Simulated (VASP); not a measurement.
# WSeS (P-3m1) in VASP: notebook

The runs below take WSeS through single point, relaxation of cell and atoms, with PBEsol.

Everything below comes from runs of VASP 6.6.1. Logs are shortened: lines on timing, memory, paths and dates and some standing lists are left out, and cuts for length are marked.

### Step 1. The cell of the first run

It takes space group P-3m1 (No. 164, trigonal). The conventional cell has a = 3.208 Å, b = 3.208 Å, c = 12.975 Å, α = 90.00°, β = 90.00°, γ = 120.00°. W (site symmetry 3m) has 3 S at 2.40 Å and 3 Se at 2.52 Å within 3.2 Å. Within 3.3 Å of Se (site symmetry 3m) lie 3 W at 2.52 Å and 6 Se at 3.21 Å and 1 S at 3.24 Å. S (site symmetry 3m) has 3 W at 2.40 Å within 3.2 Å.

### Step 2. Single point, PBEsol

The input, INCAR:

```
  ALGO = Normal
  EDIFF = 1E-6
  ENCUT = 520
  GGA = PS
  ISIF = 2
  ISMEAR = 0
  LASPH = True
  LCHARG = False
  LREAL = False
  LWAVE = False
  NBANDS = 35
  NELM = 100
  PREC = Accurate
  SIGMA = 0.02
```

The input, KPOINTS:

```
k-points
0
Gamma
  12 12 2
```

The input, POSCAR:

```
WSeS
1.0
    3.2075436135      0.0000000000      0.0000000000
   -1.6037718068      2.7778142531      0.0000000000
    0.0000000000      0.0000000000     12.9749511079
W Se S
2 2 2
Direct
    0.3333333333      0.6666666667      0.2583900302
    0.6666666667      0.3333333333      0.7416099698
    0.3333333333      0.6666666667      0.8732469877
    0.6666666667      0.3333333333      0.1267530123
    0.6666666667      0.3333333333      0.3766102544
    0.3333333333      0.6666666667      0.6233897456
```

Potentials or basis: VASP PAW PBE potentials, release 64 (W_sv, Se, S).

On the command line:

```sh
$ cat potpaw_PBE.64/W_sv/POTCAR potpaw_PBE.64/Se/POTCAR potpaw_PBE.64/S/POTCAR > POTCAR
$ mpirun -np 1 vasp_std > vasp.out
```

OUTCAR:

```text
EDIFF = 1E-6
   ENCUT = 520
   GGA = PS
   ISIF = 2
   ISMEAR = 0
   LASPH = True
   LREAL = False
   NELM = 100
   PREC = Accurate

 ion  position               nearest neighbor table
   1  0.333  0.667  0.258-   5 2.40   5 2.40   5 2.40   4 2.52   4 2.52   4 2.52
   2  0.667  0.333  0.742-   6 2.40   6 2.40   6 2.40   3 2.52   3 2.52   3 2.52
   3  0.333  0.667  0.873-   2 2.52   2 2.52   2 2.52
   4  0.667  0.333  0.127-   1 2.52   1 2.52   1 2.52
   5  0.667  0.333  0.377-   1 2.40   1 2.40   1 2.40
   6  0.333  0.667  0.623-   2 2.40   2 2.40   2 2.40

  LATTYP: Found a hexagonal cell.
 ALAT       =     3.2075436135
 C/A-ratio  =     4.0451363010

  Lattice vectors:

 A1 = (   3.2075436135,   0.0000000000,   0.0000000000)
 A2 = (  -1.6037718068,   2.7778142531,   0.0000000000)
 A3 = (   0.0000000000,   0.0000000000,  12.9749511079)

Analysis of symmetry for initial positions (statically):
=====================================================================
 Subroutine PRICEL returns:
 Original cell was already a primitive cell.

 Routine SETGRP: Setting up the symmetry group for a
 hexagonal supercell.

 Subroutine GETGRP returns: Found 12 space group operations
 (whereof 12 operations were pure point group operations)
 out of a pool of 24 trial point group operations.

The static configuration has the point symmetry D_3d.

Analysis of symmetry for dynamics (positions and initial velocities):
=====================================================================
 Subroutine PRICEL returns:
 Original cell was already a primitive cell.

 Routine SETGRP: Setting up the symmetry group for a
 hexagonal supercell.

 Subroutine GETGRP returns: Found 12 space group operations
 (whereof 12 operations were pure point group operations)
 out of a pool of 24 trial point group operations.

The dynamic configuration has the point symmetry D_3d.

 Subroutine INISYM returns: Found 12 space group operations
 (whereof 12 operations are pure point group operations),
 and found     1 'primitive' translations

----------------------------------------------------------------------------------------

                                     Primitive cell

  volume of cell :     115.6063

  direct lattice vectors                    reciprocal lattice vectors
     3.207543613  0.000000000  0.000000000     0.311765052  0.179997636  0.000000000
    -1.603771807  2.777814253  0.000000000     0.000000000  0.359995273  0.000000000
     0.000000000  0.000000000 12.974951108     0.000000000  0.000000000  0.077071581

  length of vectors
     3.207543613  3.207543614 12.974951108     0.359995273  0.359995273  0.077071581

  position of ions in fractional coordinates (direct lattice)
     0.333333333  0.666666667  0.258390030
     0.666666667  0.333333333  0.741609970
     0.333333333  0.666666667  0.873246988
     0.666666667  0.333333333  0.126753012
     0.666666667  0.333333333  0.376610254
     0.333333333  0.666666667  0.623389746

  ion indices of the primitive-cell ions
   primitive index   ion index
                 1           1
                 2           2
                 3           3
                 4           4
                 5           5
                 6           6

----------------------------------------------------------------------------------------

 KPOINTS: k-points

Automatic generation of k-mesh.
 Grid dimensions read from file:
 generate k-points for:   12   12    2

 Generating k-lattice:

  Cartesian coordinates                     Fractional coordinates (reciprocal lattice)
     0.025980421  0.014999803  0.000000000     0.083333333  0.000000000  0.000000000
     0.000000000  0.029999606  0.000000000     0.000000000  0.083333333  0.000000000
     0.000000000  0.000000000  0.038535791     0.000000000  0.000000000  0.500000000

  Length of vectors
     0.029999606  0.029999606  0.038535791

  Shift w.r.t. Gamma in fractional coordinates (k-lattice)
     0.000000000  0.000000000  0.000000000

 Subroutine IBZKPT returns following result:
[... 44 lines left out ...]

 number of electron      52.0000010 magnetization

 Free energy of the ion-electron system (eV)
  ---------------------------------------------------
  ext. energy  EPLUGINS =         0.00000000
  ---------------------------------------------------
  free energy    TOTEN  =       -48.49507346 eV

  energy without entropy =      -48.49507346  energy(sigma->0) =      -48.49507346

 E-fermi :   6.6891     XC(G=0): -10.8848

 val. band max:        6.5367554905   @ k =   0.0000   0.0000   0.0000
 cond. band min:       7.4728766034   @ k =   0.1667   0.1667   0.0000
 fundamental gap:      0.9361211128
 Fermi energy:         6.6890529796

 k-point     1 :       0.0000    0.0000    0.0000
  band No.  band energies     occupation
      1     -67.8522      2.00000
      2     -67.8522      2.00000
      3     -32.1259      2.00000
      4     -32.1259      2.00000
      5     -31.9520      2.00000
      6     -31.9520      2.00000
[... 27 lines left out ...]
     34       9.4139      0.00000
     35      11.1273      0.00000

 k-point     2 :       0.0833    0.0000    0.0000
  band No.  band energies     occupation
      1     -67.8512      2.00000
      2     -67.8512      2.00000
      3     -32.1220      2.00000
      4     -32.1220      2.00000
      5     -31.9731      2.00000
      6     -31.9731      2.00000
[... 27 lines left out ...]
     34       9.3913      0.00000
     35      11.7021      0.00000

 k-point     3 :       0.1667    0.0000    0.0000
  band No.  band energies     occupation
      1     -67.8484      2.00000
      2     -67.8484      2.00000
      3     -32.1113      2.00000
      4     -32.1113      2.00000
      5     -32.0306      2.00000
      6     -32.0306      2.00000
[... 27 lines left out ...]
     34       9.8322      0.00000
     35      12.6461      0.00000
[... 723 lines left out ...]
 k-point    23 :       0.2500    0.0000    0.5000
  band No.  band energies     occupation
      1     -67.8447      2.00000
      2     -67.8446      2.00000
      3     -32.1081      2.00000
      4     -32.1081      2.00000
      5     -32.0966      2.00000
      6     -32.0966      2.00000
[... 27 lines left out ...]
     34      10.2438      0.00000
     35      12.9718      0.00000

 k-point    24 :       0.3333    0.0000    0.5000
  band No.  band energies     occupation
      1     -67.8409      2.00000
      2     -67.8409      2.00000
      3     -32.1845      2.00000
      4     -32.1845      2.00000
      5     -32.0819      2.00000
      6     -32.0819      2.00000
[... 27 lines left out ...]
     34      10.5555      0.00000
     35      12.2132      0.00000

 [... further k-points ...]

------------------------ aborting loop because EDIFF is reached ----------------------------------------

  FORCE on cell =-STRESS in cart. coord.  units (eV):
  Direction    XX          YY          ZZ          XY          YZ          ZX
  --------------------------------------------------------------------------------------
  -------------------------------------------------------------------------------------
  Total        0.1827858      0.1827858      0.2544601     -0.0000000      0.0000000      0.0000000
  in kB        2.5332122      2.5332122      3.5265397     -0.0000000      0.0000000      0.0000000
  external PRESSURE =       2.8643214 kB  Pullay stress =       0.0000000 kB

 VOLUME and BASIS-vectors are now :
 -----------------------------------------------------------------------------
  energy-cutoff  :      520.00
  volume of cell :      115.61
      direct lattice vectors                 reciprocal lattice vectors
     3.207543613  0.000000000  0.000000000     0.311765052  0.179997636  0.000000000
    -1.603771807  2.777814253  0.000000000     0.000000000  0.359995273  0.000000000
     0.000000000  0.000000000 12.974951108     0.000000000  0.000000000  0.077071581

 POSITION                                       TOTAL-FORCE (eV/Angst)
 -----------------------------------------------------------------------------------
     -0.00000      1.85188      3.35260         0.000000      0.000000      0.036441
      1.60377      0.92594      9.62235        -0.000000     -0.000000     -0.036441
     -0.00000      1.85188     11.33034        -0.000000     -0.000000      0.060669
      1.60377      0.92594      1.64461        -0.000000      0.000000     -0.060669
      1.60377      0.92594      4.88650         0.000000      0.000000      0.023717
     -0.00000      1.85188      8.08845         0.000000     -0.000000     -0.023717
 -----------------------------------------------------------------------------------
    total drift:                                0.000000     -0.000000      0.000000

  FREE ENERGIE OF THE ION-ELECTRON SYSTEM (eV)
  ---------------------------------------------------
  free  energy   TOTEN  =       -48.4950734582 eV

  energy  without entropy=      -48.4950734582  energy(sigma->0) =      -48.49507346
```

It took 2.5 min on 1 thread of Intel Xeon Platinum 8259CL at 2.50GHz (Skylake/Cascade Lake), shared host; peak memory 0.31 GiB.

Results:

- Free energy: -48.4951 eV
- Pressure: 0.3 GPa
- Largest force: 0.061 eV/Å
- Band gap on the k mesh: 0.94 eV, indirect (least direct gap 1.75 eV)

Forces on the atoms (eV/Å):
```
W    0.000  0.000  0.036
W    0.000  0.000 -0.036
Se   0.000  0.000  0.061
Se   0.000  0.000 -0.061
S    0.000  0.000  0.024
S    0.000  0.000 -0.024
```

Levels at points of the mesh, in eV from the valence-band top:
| k point | band 22 | band 23 | band 24 | band 25 | band 26 | band 27 | band 28 | band 29 | band 30 | band 31 |
| --- | --- | --- | --- | --- | --- | --- | --- | --- | --- | --- |
| (0.00, 0.00, 0.00) | -1.70 | -1.70 | -1.64 | -1.10 | 0.00 | 2.51 | 2.51 | 2.55 | 2.55 | 2.74 |
| (0.50, 0.00, 0.00) | -2.64 | -1.53 | -1.52 | -1.40 | -1.36 | 2.28 | 2.31 | 2.43 | 2.64 | 3.09 |
| (0.00, 0.00, 0.50) | -1.72 | -1.72 | -1.72 | -0.57 | -0.11 | 2.51 | 2.51 | 2.55 | 2.55 | 2.78 |
| (0.50, 0.00, 0.50) | -2.72 | -1.50 | -1.46 | -1.42 | -1.42 | 2.29 | 2.29 | 2.57 | 2.59 | 3.20 |

Caveat: the PAW data sets were made with another functional, which shifts forces and pressure a little; spin-orbit coupling is left out, which moves the levels of the heavy elements; this functional lacks dispersion, which binds the layers, so the pressure and a relaxed spacing across them are unreliable. A k mesh can miss the band edges.

### Step 3. Relaxation of cell and atoms, PBEsol

This run uses another cell than the first one, of 20.49 Å³/atom, 1.064 times its volume.

The input, INCAR:

```
  PREC = Accurate
  ENCUT = 600
  EDIFF = 1E-6
  ISMEAR = 0
  SIGMA = 0.02
  LREAL = False
  LASPH = True
  NELM = 100
  ALGO = Normal
  ISIF = 3
  LWAVE = False
  LCHARG = False
  GGA = PS
  IBRION = 2
  NSW = 100
  EDIFFG = -0.005
```

The input, KPOINTS:

```
Automatic mesh
0
Gamma
  12 12 2
```

The input, POSCAR:

```
WSeS
1.0
    3.2481130316      0.0000000000      0.0000000000
   -1.6240565158      2.8129483997      0.0000000000
    0.0000000000      0.0000000000     13.4587627587
W Se S
2 2 2
Direct
    0.3333333300      0.6666666700      0.2568466400
    0.6666666700      0.3333333300      0.7431533600
    0.3333333300      0.6666666700      0.8692758900
    0.6666666700      0.3333333300      0.1307241100
    0.6666666700      0.3333333300      0.3702379300
    0.3333333300      0.6666666700      0.6297620700
```

Potentials or basis: VASP PAW PBE potentials, release 64 (W_sv, Se, S).

On the command line:

```sh
$ cat potpaw_PBE.64/W_sv/POTCAR potpaw_PBE.64/Se/POTCAR potpaw_PBE.64/S/POTCAR > POTCAR
$ mpirun -np 1 vasp_std > vasp.out
```

Run time: 85 min. Hardware: 1 thread of Intel Xeon Platinum 8259CL at 2.50GHz (Skylake/Cascade Lake), shared host; peak memory 0.41 GiB.

It converged, with:

* Free energy: -48.4972 eV
* Relaxed volume: 19.35 Å³/atom
* Relaxed cell: a = 3.210 Å, b = 3.210 Å, c = 13.015 Å, α = 90.00°, β = 90.00°, γ = 120.00°
* Space group after relaxing (to 0.05 Å): P-3m1 (No. 164)
* Energy gained by relaxing: 6.1 meV/atom
* Ionic steps: 52
* Pressure after relaxing: 0.0 GPa
* Largest force after relaxing: 0.003 eV/Å
* Band gap on the k mesh: 0.95 eV, indirect (least direct gap 1.74 eV)

Forces on the atoms (eV/Å):
```
W    0.000  0.000  0.001
W    0.000  0.000 -0.001
Se   0.000  0.000 -0.001
Se   0.000  0.000  0.001
S    0.000  0.000  0.003
S    0.000  0.000 -0.003
```

Step by step:
```csv
step,energy change (eV),largest force (eV/Å),pressure (GPa),volume (Å³)
1,0.0000,0.0960,-2.42,122.97
3,-0.0213,0.2320,0.26,120.68
5,-0.0280,0.0438,-0.08,120.35
7,-0.0285,0.1066,0.07,119.93
9,-0.0289,0.1122,0.04,119.79
11,-0.0306,0.1360,0.00,119.16
13,-0.0340,0.2308,-0.15,116.62
15,-0.0362,0.0210,0.11,115.72
17,-0.0363,0.0121,0.07,115.73
19,-0.0363,0.0212,-0.07,115.83
21,-0.0363,0.0192,-0.02,115.81
23,-0.0363,0.0206,-0.03,115.83
25,-0.0363,0.0114,-0.02,115.82
27,-0.0364,0.0058,0.02,115.82
29,-0.0364,0.0058,0.01,115.82
31,-0.0364,0.0070,0.03,115.84
33,-0.0364,0.0188,-0.04,115.92
35,-0.0364,0.0276,-0.09,115.98
37,-0.0364,0.0227,-0.06,115.95
39,-0.0364,0.0225,-0.03,115.95
41,-0.0364,0.0172,0.01,115.97
43,-0.0365,0.0148,0.05,116.01
45,-0.0365,0.0246,-0.04,116.18
47,-0.0365,0.0140,-0.01,116.10
49,-0.0365,0.0140,0.02,116.09
51,-0.0365,0.0092,0.00,116.10
52,-0.0365,0.0031,-0.01,116.11
```

Final structure:
```xyz
6
Lattice="3.2096 0.0000 0.0000 -1.6048 2.7796 0.0000 0.0000 0.0000 13.0145" Properties=species:S:1:pos:R:3 pbc="T T T"
W     0.0000    1.8531    3.3524
W     1.6048    0.9265    9.6622
Se    0.0000    1.8531   11.3729
Se    1.6048    0.9265    1.6416
S     1.6048    0.9265    4.8865
S     0.0000    1.8531    8.1281
```

Levels at points of the mesh, in eV from the valence-band top:
```
           k point  band 22  band 23  band 24  band 25  band 26  band 27  band 28  band 29  band 30  band 31
(0.00, 0.00, 0.00)    -1.68    -1.68    -1.64    -1.07     0.00     2.53     2.53     2.56     2.56     2.75
(0.50, 0.00, 0.00)    -2.62    -1.51    -1.50    -1.38    -1.34     2.29     2.32     2.45     2.65     3.10
(0.00, 0.00, 0.50)    -1.70    -1.69    -1.69    -0.55    -0.12     2.53     2.53     2.56     2.56     2.78
(0.50, 0.00, 0.50)    -2.70    -1.47    -1.45    -1.40    -1.39     2.30     2.31     2.57     2.60     3.20
```

Caveat: the PAW data sets were made with another functional, which shifts forces and pressure a little; spin-orbit coupling is left out, which moves the levels of the heavy elements; this functional lacks dispersion, which binds the layers, so the pressure and a relaxed spacing across them are unreliable. PBEsol gaps usually lie below the measured ones, often by a third to a half.

### Step 4. Single point, PBEsol

This run uses another cell than the first one, of 20.49 Å³/atom, 1.064 times its volume.

The input, INCAR:

```
SYSTEM = WSeS
PREC     = Accurate       ! precision mode
ENCUT    = 520            ! plane-wave cutoff, eV
EDIFF    = 1E-6           ! SCF threshold, eV
ISMEAR   = 0              ! smearing method
SIGMA    = 0.1            ! smearing width, eV
LREAL    = .FALSE.        ! projectors in reciprocal space
LASPH    = .TRUE.         ! aspherical terms in the spheres
NELM     = 100            ! most SCF steps
ALGO     = Normal         ! electronic algorithm
ISIF     = 2              ! what is computed and relaxed
LWAVE    = .FALSE.        ! write WAVECAR
LCHARG   = .TRUE.         ! write CHGCAR
GGA      = PS             ! functional
LELF     = .TRUE.         ! ELF
LVHAR    = .TRUE.       
NBANDS   = 35             ! bands
```

The input, KPOINTS:

```
Automatic mesh
0
G
  6 6 2
  0 0 0
```

POSCAR is that of step 3.

On the command line:

```sh
$ cat potpaw_PBE.64/W_sv/POTCAR potpaw_PBE.64/Se/POTCAR potpaw_PBE.64/S/POTCAR > POTCAR
$ mpirun -np 1 vasp_std > vasp.out
```

Wall time 1.7 min (1 thread of Intel Xeon Platinum 8259CL at 2.50GHz (Skylake/Cascade Lake), shared host); peak memory 0.25 GiB.

The run converged. Its results:

| Item | Value |
| --- | --- |
| Free energy | -48.4556 eV |
| Pressure | -2.4 GPa |
| Largest force | 0.094 eV/Å |
| Band gap on the k mesh | 1.09 eV, indirect (least direct gap 1.61 eV) |

Forces on the atoms (eV/Å):
```
W    0.000  0.000  0.075
W    0.000  0.000 -0.075
Se   0.000  0.000 -0.011
Se   0.000  0.000  0.011
S    0.000  0.000 -0.094
S    0.000  0.000  0.094
```

Stress tensor (GPa, compression positive):
```
-3.17  0.00  0.00
 0.00 -3.17  0.00
 0.00  0.00 -0.96
```

Levels at points of the mesh, in eV from the valence-band top:
| k point | band 24 | band 25 | band 26 | band 27 | band 28 | band 29 |
| --- | --- | --- | --- | --- | --- | --- |
| (0.00, 0.00, 0.00) | -1.73 | -0.84 | 0.00 | 2.48 | 2.48 | 2.49 |
| (0.50, 0.00, 0.00) | -1.43 | -1.40 | -1.32 | 2.17 | 2.19 | 2.45 |
| (0.00, 0.00, 0.50) | -1.75 | -0.46 | -0.12 | 2.48 | 2.48 | 2.50 |
| (0.50, 0.00, 0.50) | -1.46 | -1.38 | -1.33 | 2.18 | 2.18 | 2.52 |

Caveat: the PAW data sets were made with another functional, which shifts forces and pressure a little; spin-orbit coupling is left out, which moves the levels of the heavy elements; this functional lacks dispersion, which binds the layers, so the pressure and a relaxed spacing across them are unreliable. A k mesh can miss the band edges.

### Step 5. Overview

```csv
task,cell,k mesh,cutoff (eV),smearing,gap on the mesh (eV),pressure (GPa),largest force (eV/Å)
single point,"a = 3.208, b = 3.208, c = 12.975 Å, angles 90.0, 90.0, 120.0°, 6 atoms",12 × 12 × 2,520,gaussian 0.02 eV,0.94,0.3,0.06
relaxation of cell and atoms,"relaxed from a = 3.248, b = 3.248, c = 13.459 Å, angles 90.0, 90.0, 120.0°, 6 atoms",12 × 12 × 2,600,gaussian 0.02 eV,0.95,0.0,-
single point,"a = 3.248, b = 3.248, c = 13.459 Å, angles 90.0, 90.0, 120.0°, 6 atoms",6 × 6 × 2,520,gaussian 0.1 eV,1.09,-2.4,0.09
```

Alike in all rows: level PBEsol; potentials or basis VASP PAW PBE potentials, release 64 (W_sv, Se, S); no spin polarisation.

Caveats: the PAW data sets were made with another functional, which shifts forces and pressure a little; spin-orbit coupling is left out, which moves the levels of the heavy elements; this functional lacks dispersion, which binds the layers, so the pressure and a relaxed spacing across them are unreliable.

Total energies depend on the potentials used, so only differences within one code and one set of settings carry meaning.
